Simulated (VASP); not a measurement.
**Which native defect does Sb2Pt (Geversite) form most easily?**

Which native defect is cheapest in Sb2Pt (Geversite), and how does that change with the growth condition? The start is a cell from a database of measured crystal structures.

Main program and level: VASP 6.6.1; PBEsol; plane waves and PAW (Pt, Sb), in the first sound run; inputs show where later runs differ.

This is a report of a sequence of runs, with most program output left out.

### 1. The host crystal

Symmetry: Pa-3, No. 205, cubic system. Conventional cell: a = 6.442 Å, b = 6.442 Å, c = 6.442 Å, α = 90.00°, β = 90.00°, γ = 90.00°. Nearest to Pt lie 6 Sb at 2.67 Å. Nearest to Sb lie 3 Pt at 2.67 Å and 1 Sb at 2.78 Å. Farther neighbours are not listed.

Structure file:

```cif
data_structure
_symmetry_space_group_name_H-M 'P 1'
_symmetry_Int_Tables_number 1
_cell_length_a 6.4423
_cell_length_b 6.4423
_cell_length_c 6.4423
_cell_angle_alpha 90.000
_cell_angle_beta 90.000
_cell_angle_gamma 90.000
_cell_volume 267.38
loop_
_atom_site_label
_atom_site_type_symbol
_atom_site_fract_x
_atom_site_fract_y
_atom_site_fract_z
_atom_site_occupancy
Pt1 Pt 0.00000 0.50000 0.50000 1
Pt2 Pt 0.50000 0.50000 0.00000 1
Pt3 Pt 0.50000 0.00000 0.50000 1
Pt4 Pt 0.00000 0.00000 0.00000 1
Sb5 Sb 0.37530 0.12470 0.87530 1
Sb6 Sb 0.12470 0.87530 0.37530 1
Sb7 Sb 0.87530 0.37530 0.12470 1
Sb8 Sb 0.62470 0.62470 0.62470 1
Sb9 Sb 0.62470 0.87530 0.12470 1
Sb10 Sb 0.87530 0.12470 0.62470 1
Sb11 Sb 0.12470 0.62470 0.87530 1
Sb12 Sb 0.37530 0.37530 0.37530 1
```

### 2. Relaxing the host crystal

First cell and atoms are relaxed at a raised cutoff, so that later runs start from this functional's own cell.

Input file INCAR:

```
SYSTEM = Sb2Pt
PREC = Normal
ENCUT = 350
EDIFF = 1E-05
NELM = 120
ISMEAR = 0
SIGMA = 0.05
LREAL = Auto
ALGO = Fast
GGA = PS
NBANDS = 52
LASPH = .TRUE.
LORBIT = 11
LWAVE = .FALSE.
LCHARG = .FALSE.
KPAR = 2
NCORE = 4
IBRION = 2
NSW = 40
ISIF = 3
EDIFFG = -0.03
POTIM = 0.4
```

Input file POSCAR:

```
Sb2Pt
1.0
    6.4423000000      0.0000000000      0.0000000000
    0.0000000000      6.4423000000      0.0000000000
    0.0000000000      0.0000000000      6.4423000000
Pt Sb
4 8
Direct
    0.0000000000      0.5000000000      0.5000000000
    0.5000000000      0.5000000000      0.0000000000
    0.5000000000      0.0000000000      0.5000000000
    0.0000000000      0.0000000000      0.0000000000
    0.3753000000      0.1247000000      0.8753000000
    0.1247000000      0.8753000000      0.3753000000
    0.8753000000      0.3753000000      0.1247000000
    0.6247000000      0.6247000000      0.6247000000
    0.6247000000      0.8753000000      0.1247000000
    0.8753000000      0.1247000000      0.6247000000
    0.1247000000      0.6247000000      0.8753000000
    0.3753000000      0.3753000000      0.3753000000
```

Input file KPOINTS:

```
Automatic mesh
0
Gamma
3 3 3
0 0 0
```

Potentials, in the order of the species: Pt and Sb (PBE family, release 64).

Started as:

```console
$ mpirun -np 8 vasp_std
```

It took 9.6 s on 8 MPI ranks of AMD EPYC 9R45, shared host; peak memory 0.97 GiB.

The k-mesh is coarse for a metal. The PAW data sets were made with PBE, which is usual practice but a small mismatch for other functionals. The run keeps the 24 symmetry operations of its start, so it cannot find a distortion of lower symmetry.

The steps of the relaxation:

```tsv
step	energy less that of the first step (eV)	largest force (eV/Å)	pressure (GPa)	volume (Å³)
1	0.0000	0.1105	1.02	267.38
2	-0.0024	0.0659	-0.94	271.81
3	-0.0089	0.0857	-0.09	269.71
4	-0.0104	0.0255	-0.06	269.61
```

```tsv
conventional cell, symmetrised	before	after	change
a (Å)	6.442	6.460	+0.3 %
b (Å)	6.442	6.460	+0.3 %
c (Å)	6.442	6.460	+0.3 %
volume (Å³/atom)	22.28	22.47	+0.8 %
```

Final coordinates:

```xyz
12
Lattice="6.4602 0.0000 0.0000 0.0000 6.4602 0.0000 0.0000 0.0000 6.4602" Properties=species:S:1:pos:R:3 pbc="T T T"
Pt    0.0000    3.2301    3.2301
Pt    3.2301    3.2301    0.0000
Pt    3.2301    0.0000    3.2301
Pt    0.0000    0.0000    0.0000
Sb    2.4213    0.8088    5.6514
Sb    0.8088    5.6514    2.4213
Sb    5.6514    2.4213    0.8088
Sb    4.0389    4.0389    4.0389
Sb    4.0389    5.6514    0.8088
Sb    5.6514    0.8088    4.0389
Sb    0.8088    4.0389    5.6514
Sb    2.4213    2.4213    2.4213
```

Numbers from this step:

```
electronic cycles                               : 34
electrons                                       : 80
free energy (TOTEN)                             : -70.2005 eV
energy at zero smearing                         : -70.1951 eV
Fermi energy                                    : 9.106 eV
labelled metallic, from the levels on this mesh : yes
```

The run ended after 4 ionic steps, 0.010 eV below its first step, once forces and stress met EDIFFG = -0.03.

### 3. The perfect supercell

System of this step: Sb2Pt (Geversite). The cell holds 48 atoms: 16 Pt and 32 Sb. Its edges and angles: a = 11.189 Å, b = 11.189 Å, c = 11.189 Å, α = 109.5°, β = 109.5°, γ = 109.5°. It derives from Sb2Pt (Geversite).

The same cell, mesh and cutoff without the defect give the energy to subtract and, in a gapped host, the band edges to count from, so that most errors cancel.

Input file INCAR:

```
SYSTEM = Sb2Pt
PREC = Normal
ENCUT = 300
EDIFF = 1E-05
NELM = 120
ISMEAR = 1
SIGMA = 0.2
LREAL = Auto
ALGO = Fast
GGA = PS
NBANDS = 200
LASPH = .TRUE.
LORBIT = 11
LWAVE = .FALSE.
LCHARG = .FALSE.
KPAR = 4
NCORE = 2
```

Input file POSCAR:

```
Sb2Pt
1.0
   -6.4602121530      6.4602121530      6.4602121530
    6.4602121530     -6.4602121530      6.4602121530
    6.4602121530      6.4602121530     -6.4602121530
Pt Sb
16 32
Direct
    0.5000000000      0.2500000000      0.2500000000
    0.0000000000      0.7500000000      0.2500000000
    0.0000000000      0.2500000000      0.7500000000
    0.5000000000      0.7500000000      0.7500000000
    0.2500000000      0.2500000000      0.5000000000
    0.7500000000      0.7500000000      0.5000000000
    0.7500000000      0.2500000000      0.0000000000
    0.2500000000      0.7500000000      0.0000000000
    0.2500000000      0.5000000000      0.2500000000
    0.7500000000      0.0000000000      0.2500000000
    0.7500000000      0.5000000000      0.7500000000
    0.2500000000      0.0000000000      0.7500000000
    0.0000000000      0.0000000000      0.0000000000
    0.5000000000      0.5000000000      0.0000000000
    0.5000000000      0.0000000000      0.5000000000
    0.0000000000      0.5000000000      0.5000000000
    0.5000000000      0.6248077904      0.2500000000
    0.0000000000      0.1248077904      0.2500000000
    0.0000000000      0.6248077904      0.7500000000
    0.5000000000      0.1248077904      0.7500000000
    0.6248077904      0.2500000000      0.5000000000
    0.1248077904      0.7500000000      0.5000000000
    0.1248077904      0.2500000000      0.0000000000
    0.6248077904      0.7500000000      0.0000000000
    0.2500000000      0.5000000000      0.6248077904
    0.7500000000      0.0000000000      0.6248077904
    0.7500000000      0.5000000000      0.1248077904
    0.2500000000      0.0000000000      0.1248077904
    0.6251922096      0.6251922096      0.6251922096
    0.1251922096      0.1251922096      0.6251922096
    0.1251922096      0.6251922096      0.1251922096
    0.6251922096      0.1251922096      0.1251922096
    0.5000000000      0.3751922096      0.7500000000
    0.0000000000      0.8751922096      0.7500000000
    0.0000000000      0.3751922096      0.2500000000
    0.5000000000      0.8751922096      0.2500000000
    0.3751922096      0.7500000000      0.5000000000
    0.8751922096      0.2500000000      0.5000000000
    0.8751922096      0.7500000000      0.0000000000
    0.3751922096      0.2500000000      0.0000000000
    0.7500000000      0.5000000000      0.3751922096
    0.2500000000      0.0000000000      0.3751922096
    0.2500000000      0.5000000000      0.8751922096
    0.7500000000      0.0000000000      0.8751922096
    0.3748077904      0.3748077904      0.3748077904
    0.8748077904      0.8748077904      0.3748077904
    0.8748077904      0.3748077904      0.8748077904
    0.3748077904      0.8748077904      0.8748077904
```

KPOINTS is that of step 2.

Started as:

```console
$ mpirun -np 8 vasp_std
```

Run time: 38 s. Hardware: 8 MPI ranks; peak memory 2.5 GiB; 4.9 min of CPU time.

Numbers from this step:

- electronic cycles: 15
- electrons: 320
- free energy (TOTEN): -281.6997 eV
- energy at zero smearing: -281.7025 eV
- Fermi energy: 9.133 eV

The host is treated as a metal, as its relaxation found a gap under 0.3 eV or none, and only the neutral defect is run.

### 4. Reference Pt

This step: PBEsol; plane waves and PAW (Pt) (VASP 6.6.1).

System of this step: Pt. The structure is cubic, space group Fm-3m (No. 225). The conventional cell has a = 3.920 Å, b = 3.920 Å, c = 3.920 Å, α = 90.00°, β = 90.00°, γ = 90.00°. Pt has 12 Pt at 2.77 Å nearest.

The reference for Pt is its crystal, relaxed at the cutoff of the large cell.

Input file INCAR:

```
SYSTEM = Pt
PREC = Normal
ENCUT = 300
EDIFF = 1E-05
NELM = 120
ISMEAR = 1
SIGMA = 0.1
LREAL = Auto
ALGO = Fast
GGA = PS
NBANDS = 11
LASPH = .TRUE.
LORBIT = 11
LWAVE = .FALSE.
LCHARG = .FALSE.
KPAR = 8
IBRION = 2
NSW = 25
ISIF = 3
EDIFFG = -0.02
POTIM = 0.4
```

Input file POSCAR:

```
Pt
1.0
    0.0000000000      1.9600000000      1.9600000000
    1.9600000000      0.0000000000      1.9600000000
    1.9600000000      1.9600000000      0.0000000000
Pt
1
Direct
    0.0000000000      0.0000000000      0.0000000000
```

Input file KPOINTS:

```
Automatic mesh
0
Gamma
12 12 12
0 0 0
```

Potentials, in the order of the species: Pt (PBE family, release 64).

Started as:

```console
$ mpirun -np 8 vasp_std
```

The job ended after 3 s (8 MPI ranks; peak memory 0.69 GiB).

The run keeps the 48 symmetry operations of its start, so it cannot find a distortion of lower symmetry.

The steps of the relaxation:

```tsv
step	energy less that of the first step (eV)	largest force (eV/Å)	pressure (GPa)	volume (Å³)
1	0.0000	0.0000	-1.30	15.06
2	0.0010	0.0000	2.67	14.85
3	-0.0002	0.0000	-0.01	14.99
```

```tsv
conventional cell, symmetrised	before	after	change
a (Å)	3.920	3.914	-0.1 %
b (Å)	3.920	3.914	-0.1 %
c (Å)	3.920	3.914	-0.1 %
volume (Å³/atom)	15.06	14.99	-0.4 %
```

The relaxed structure:

```xyz
1
Lattice="0.0000 1.9571 1.9571 1.9571 0.0000 1.9571 1.9571 1.9571 0.0000" Properties=species:S:1:pos:R:3 pbc="T T T"
Pt    0.0000    0.0000    0.0000
```

Numbers from this step:

- electronic cycles: 21
- electrons: 10
- free energy (TOTEN): -6.972 eV
- energy at zero smearing: -6.972 eV
- Fermi energy: 11.24 eV

The run ended after 3 ionic steps, 0.000 eV below its first step, once forces and stress met EDIFFG = -0.02.

Energy at zero smearing: -6.97150 eV.

### 5. Reference Sb

This step: PBEsol; plane waves and PAW (Sb) (VASP 6.6.1).

System of this step: Sb. Symmetry: R-3m, No. 166, trigonal system. Conventional cell: a = 4.345 Å, b = 4.345 Å, c = 11.243 Å, α = 90.00°, β = 90.00°, γ = 120.00°. Nearest to Sb lie 3 Sb at 2.92 Å.

The reference for Sb is its crystal, relaxed at the cutoff of the large cell.

Input file INCAR:

```
SYSTEM = Sb
PREC = Normal
ENCUT = 300
EDIFF = 1E-05
NELM = 120
ISMEAR = 0
SIGMA = 0.1
LREAL = Auto
ALGO = Fast
GGA = PS
NBANDS = 11
LORBIT = 11
LWAVE = .FALSE.
LCHARG = .FALSE.
KPAR = 8
LASPH = .TRUE.
IBRION = 2
NSW = 25
ISIF = 3
EDIFFG = -0.02
POTIM = 0.4
```

Input file POSCAR:

```
Sb
1.0
    3.9521431270     -2.1727090702      0.0000000000
    3.9521431270      2.1727090702      0.0000000000
    2.7576862078      0.0000000000      3.5686505544
Sb
2
Direct
    0.7670000000      0.7670000000      0.7670000000
    0.2330000000      0.2330000000      0.2330000000
```

Input file KPOINTS:

```
Automatic mesh
0
Gamma
8 8 8
0 0 0
```

PAW data sets: Sb (PBE family, release 64).

Started as:

```console
$ mpirun -np 8 vasp_std
```

Elapsed: 8 s, on 8 MPI ranks; peak memory 0.92 GiB; 57 s of CPU time.

The run keeps the 12 symmetry operations of its start, so it cannot find a distortion of lower symmetry.

Relaxation path:

```tsv
step	energy less that of the first step (eV)	largest force (eV/Å)	pressure (GPa)	volume (Å³)
1	0.0000	0.1687	-0.56	61.29
2	-0.0032	0.1478	0.09	60.52
3	-0.0036	0.1269	0.33	60.17
4	-0.0053	0.0273	0.06	60.30
5	-0.0054	0.0020	-0.02	60.33
6	-0.0054	0.0048	-0.04	60.33
7	-0.0054	0.0074	-0.05	60.34
8	-0.0055	0.0059	-0.01	60.27
```

```tsv
conventional cell, symmetrised	before	after	change
a (Å)	4.345	4.331	-0.3 %
b (Å)	4.345	4.331	-0.3 %
c (Å)	11.243	11.129	-1.0 %
volume (Å³/atom)	30.64	30.13	-1.7 %
```

The atoms that moved most (Å, as changes of fractional coordinates times the final cell):

```tsv
atom	dx	dy	dz	length
Sb1	-0.020	0.000	-0.007	0.021
Sb2	0.020	0.000	0.007	0.021
```

The relaxed structure:

```
Sb
1.0
     3.91473   -2.16560   -0.00819
     3.91473    2.16560   -0.00819
     2.72418    0.00000    3.54878
Sb
2
Direct
  0.76513 0.76513 0.76513
  0.23487 0.23487 0.23487
```

This step gave:

```yaml
electronic_cycles: 32
free_energy_toten: -9.122 eV
energy_at_zero_smearing: -9.121 eV
fermi_energy: 7.175 eV
```

The run ended after 8 ionic steps, 0.006 eV below its first step, once forces and stress met EDIFFG = -0.02.

Energy at zero smearing: -9.12087 eV.

### 6. The defect cell, 47 atoms, defect Pt vacancy

This step: PBEsol; plane waves and PAW (Pt, Sb) (VASP 6.6.1).

System of this step: Sb32Pt15 (Geversite). The cell holds 47 atoms: 15 Pt and 32 Sb. Its edges and angles: a = 11.189 Å, b = 11.189 Å, c = 11.189 Å, α = 109.5°, β = 109.5°, γ = 109.5°. It derives from Sb2Pt (Geversite). Nearest the centre at fractional (0.500, 0.250, 0.250): Sb20 at 2.68 Å, Sb27 at 2.68 Å, Sb44 at 2.68 Å, Sb40 at 2.68 Å, Sb39 at 2.68 Å, Sb31 at 2.68 Å, Sb16 at 4.19 Å, Sb35 at 4.19 Å.

The host is treated as a metal, since its gap is under 0.3 eV or closed. The run keeps 6 symmetry operations, which cuts the number of k-points but bars distortions that break them. The atoms relax at the host's fixed cell.

Input file INCAR:

```
SYSTEM = Sb32Pt15
PREC = Normal
ENCUT = 300
EDIFF = 1E-05
NELM = 120
ISMEAR = 1
SIGMA = 0.2
LREAL = Auto
ALGO = Fast
GGA = PS
NBANDS = 192
LASPH = .TRUE.
LORBIT = 11
LWAVE = .FALSE.
LCHARG = .TRUE.
KPAR = 4
NCORE = 2
IBRION = 2
NSW = 50
ISIF = 2
EDIFFG = -0.03
POTIM = 0.4
MAXMIX = 40
ISYM = 2
```

Input file POSCAR:

```
Sb32Pt15
1.0
   -6.4602121530      6.4602121530      6.4602121530
    6.4602121530     -6.4602121530      6.4602121530
    6.4602121530      6.4602121530     -6.4602121530
Pt Sb
15 32
Direct
    0.0000000000      0.7500000000      0.2500000000
    0.0000000000      0.2500000000      0.7500000000
    0.5000000000      0.7500000000      0.7500000000
    0.2500000000      0.2500000000      0.5000000000
    0.7500000000      0.7500000000      0.5000000000
    0.7500000000      0.2500000000      0.0000000000
    0.2500000000      0.7500000000      0.0000000000
    0.2500000000      0.5000000000      0.2500000000
    0.7500000000      0.0000000000      0.2500000000
    0.7500000000      0.5000000000      0.7500000000
    0.2500000000      0.0000000000      0.7500000000
    0.0000000000      0.0000000000      0.0000000000
    0.5000000000      0.5000000000      0.0000000000
    0.5000000000      0.0000000000      0.5000000000
    0.0000000000      0.5000000000      0.5000000000
    0.5000000000      0.6248077900      0.2500000000
    0.0000000000      0.1248077900      0.2500000000
    0.0000000000      0.6248077900      0.7500000000
    0.5000000000      0.1248077900      0.7500000000
    0.6248077900      0.2500000000      0.5000000000
    0.1248077900      0.7500000000      0.5000000000
    0.1248077900      0.2500000000      0.0000000000
    0.6248077900      0.7500000000      0.0000000000
    0.2500000000      0.5000000000      0.6248077900
    0.7500000000      0.0000000000      0.6248077900
    0.7500000000      0.5000000000      0.1248077900
    0.2500000000      0.0000000000      0.1248077900
    0.6251922100      0.6251922100      0.6251922100
    0.1251922100      0.1251922100      0.6251922100
    0.1251922100      0.6251922100      0.1251922100
    0.6251922100      0.1251922100      0.1251922100
    0.5000000000      0.3751922100      0.7500000000
    0.0000000000      0.8751922100      0.7500000000
    0.0000000000      0.3751922100      0.2500000000
    0.5000000000      0.8751922100      0.2500000000
    0.3751922100      0.7500000000      0.5000000000
    0.8751922100      0.2500000000      0.5000000000
    0.8751922100      0.7500000000      0.0000000000
    0.3751922100      0.2500000000      0.0000000000
    0.7500000000      0.5000000000      0.3751922100
    0.2500000000      0.0000000000      0.3751922100
    0.2500000000      0.5000000000      0.8751922100
    0.7500000000      0.0000000000      0.8751922100
    0.3748077900      0.3748077900      0.3748077900
    0.8748077900      0.8748077900      0.3748077900
    0.8748077900      0.3748077900      0.8748077900
    0.3748077900      0.8748077900      0.8748077900
```

Input file KPOINTS:

```
Automatic mesh
0
Gamma
3 3 3
0 0 0
```

Potentials, in the order of the species: Pt and Sb (PBE family, release 64).

Started as:

```console
$ mpirun -np 8 vasp_std
```

It took 8.2 min on 8 MPI ranks; peak memory 3.1 GiB.

The run keeps the 6 symmetry operations of its start, so it cannot find a distortion of lower symmetry.

Relaxation path:

```tsv
step	energy less that of the first step (eV)	largest force (eV/Å)
1	0.0000	0.6071
2	-0.0971	0.4672
3	-0.1777	0.2302
4	-0.1834	0.1925
5	-0.2272	0.1838
6	-0.2445	0.1780
7	-0.2403	0.2084
8	-0.2495	0.1886
9	-0.2694	0.0716
10	-0.2699	0.0874
11	-0.2746	0.0478
12	-0.2756	0.0315
13	-0.2755	0.0544
14	-0.2759	0.0372
15	-0.2768	0.0219
```

The atoms that moved most (Å):

```tsv
atom	dx	dy	dz	length
Sb31	0.120	-0.019	0.058	0.135
Sb27	0.019	-0.058	0.120	0.135
Sb40	-0.019	0.058	-0.120	0.135
Sb39	-0.058	0.120	-0.019	0.135
Sb44	-0.120	0.019	-0.058	0.135
Sb20	0.058	-0.120	0.019	0.135
Sb41	-0.020	-0.025	0.021	0.039
Sb47	0.021	0.020	0.025	0.039
```

This step gave:

| Item | Value |
| --- | --- |
| electronic cycles | 125 |
| electrons | 310 |
| free energy (TOTEN) | -271.4207 eV |
| energy at zero smearing | -271.4115 eV |
| Fermi energy | 8.760 eV |

Valence density in the ac plane at fractional y = 0.250, through the centre, with atoms of Pt and Sb within 0.45 Å of it. It is the smooth field of the valence electrons, not physical close to the nuclei.

Values in e/Å³, 13 rows by 16 columns, each cell a mean:
```
0.3 0.2 0.2 0.3 0.3 0.3 0.2 0.2 0.1 0.1 0.6 1.9 1.7 0.5 0.1 0.1
0.4 0.4 0.2 0.1 0.1 0.2 0.1 0.1 0.1 0.2 0.3 0.4 0.3 0.2 0.1 0.2
2.0 0.9 0.2 0.1 0.1 0.1 0.1 0.2 0.3 0.3 0.1 0.1 0.2 0.3 0.3 1.3
2.3 0.7 0.3 0.2 0.1 0.1 0.2 0.3 0.3 0.1 0.1 0.1 0.1 0.2 0.6 2.2
0.4 0.2 0.2 0.3 0.3 0.2 0.2 0.2 0.1 0.1 0.1 0.1 0.1 0.1 0.4 0.6
0.1 0.1 0.2 0.9 1.5 0.8 0.2 0.1 0.1 0.3 0.3 0.3 0.2 0.3 0.3 0.3
0.1 0.1 0.6 2.3 2.6 0.8 0.1 0.1 0.3 0.0 0.1 0.4 0.4 0.1 0.0 0.3
0.1 0.2 0.4 0.9 0.7 0.3 0.1 0.1 0.3 0.3 0.3 0.2 0.2 0.3 0.3 0.1
0.2 0.3 0.2 0.2 0.3 0.3 0.2 0.1 0.1 0.1 0.1 0.1 0.1 0.1 0.1 0.1
0.4 0.2 0.1 0.1 0.2 0.2 0.1 0.0 0.0 0.1 0.2 0.2 0.1 0.1 0.1 0.3
0.2 0.1 0.1 0.1 0.1 0.1 0.1 0.1 0.1 0.1 0.3 0.3 0.2 0.1 0.2 0.3
0.1 0.2 0.2 0.2 0.1 0.2 0.3 0.3 0.1 0.1 0.2 0.4 0.6 0.4 0.2 0.1
0.2 0.2 0.0 0.4 0.3 0.3 0.0 0.3 0.1 0.1 0.4 1.7 2.5 1.0 0.2 0.1
```
Columns run along a (11.2 Å), rows up along c (11.2 Å). Atoms in or near the plane, at fractional coordinates: Pt at (0.00, 0.75), Pt at (0.25, 0.50), Pt at (0.75, 0.00), Sb at (0.62, 0.50), Sb at (0.13, 0.00), Sb at (0.87, 0.50), Sb at (0.38, 0.00).

The run ended after 15 ionic steps, 0.277 eV below its first step, once the forces on the free atoms met EDIFFG = -0.03.

The 6 first neighbours (Sb) lie 2.68 Å from the site in the perfect crystal and 2.58 Å on average after the relaxation (-3.6 %).

### 7. Energies of this defect, 47 atoms, defect vacancy, element Pt

This step: point defect, PBEsol; plane waves and PAW (VASP 6.6.1).

This step runs nothing: it gathers the runs above.

Numbers from this step:

```
formation energy of the neutral defect : 3.319 eV
host formation enthalpy                : -0.5047 eV/atom
```

Formation energy:

```tsv
formation energy (eV)	largest move (Å)
3.32	0.1349
```

E_f is E(defect cell) less E(perfect cell), corrected for the atoms exchanged with their references.

References, in eV an atom: Pt -6.972 (crystal Fm-3m) and Sb -4.560 (crystal R-3m). They were run at the supercell's cutoff and functional, without U, and count both elements from their own phases.

The formation energy is 3.320 eV, and the largest move of an atom 0.13 Å.

[end of part 1 of 2]

[Lines on the potential files, build, host, timing and source positions are cut from VASP's logs without a mark.]

[Logs are printed without paths, hosts, clocks, repeated set-up lines and the standing remarks that a program may print on its own settings, such as how far it seeks lower states.]

[Hosts, paths, dates, database ids (printed as entryN), source tags and the programs' standing remarks are cut or masked in the printed files.]

[In band tables of VASP the shares of atoms and orbitals are scaled to a sum of 1 inside the atoms' spheres.]

[Runs that stopped without an error message from VASP are left out.]
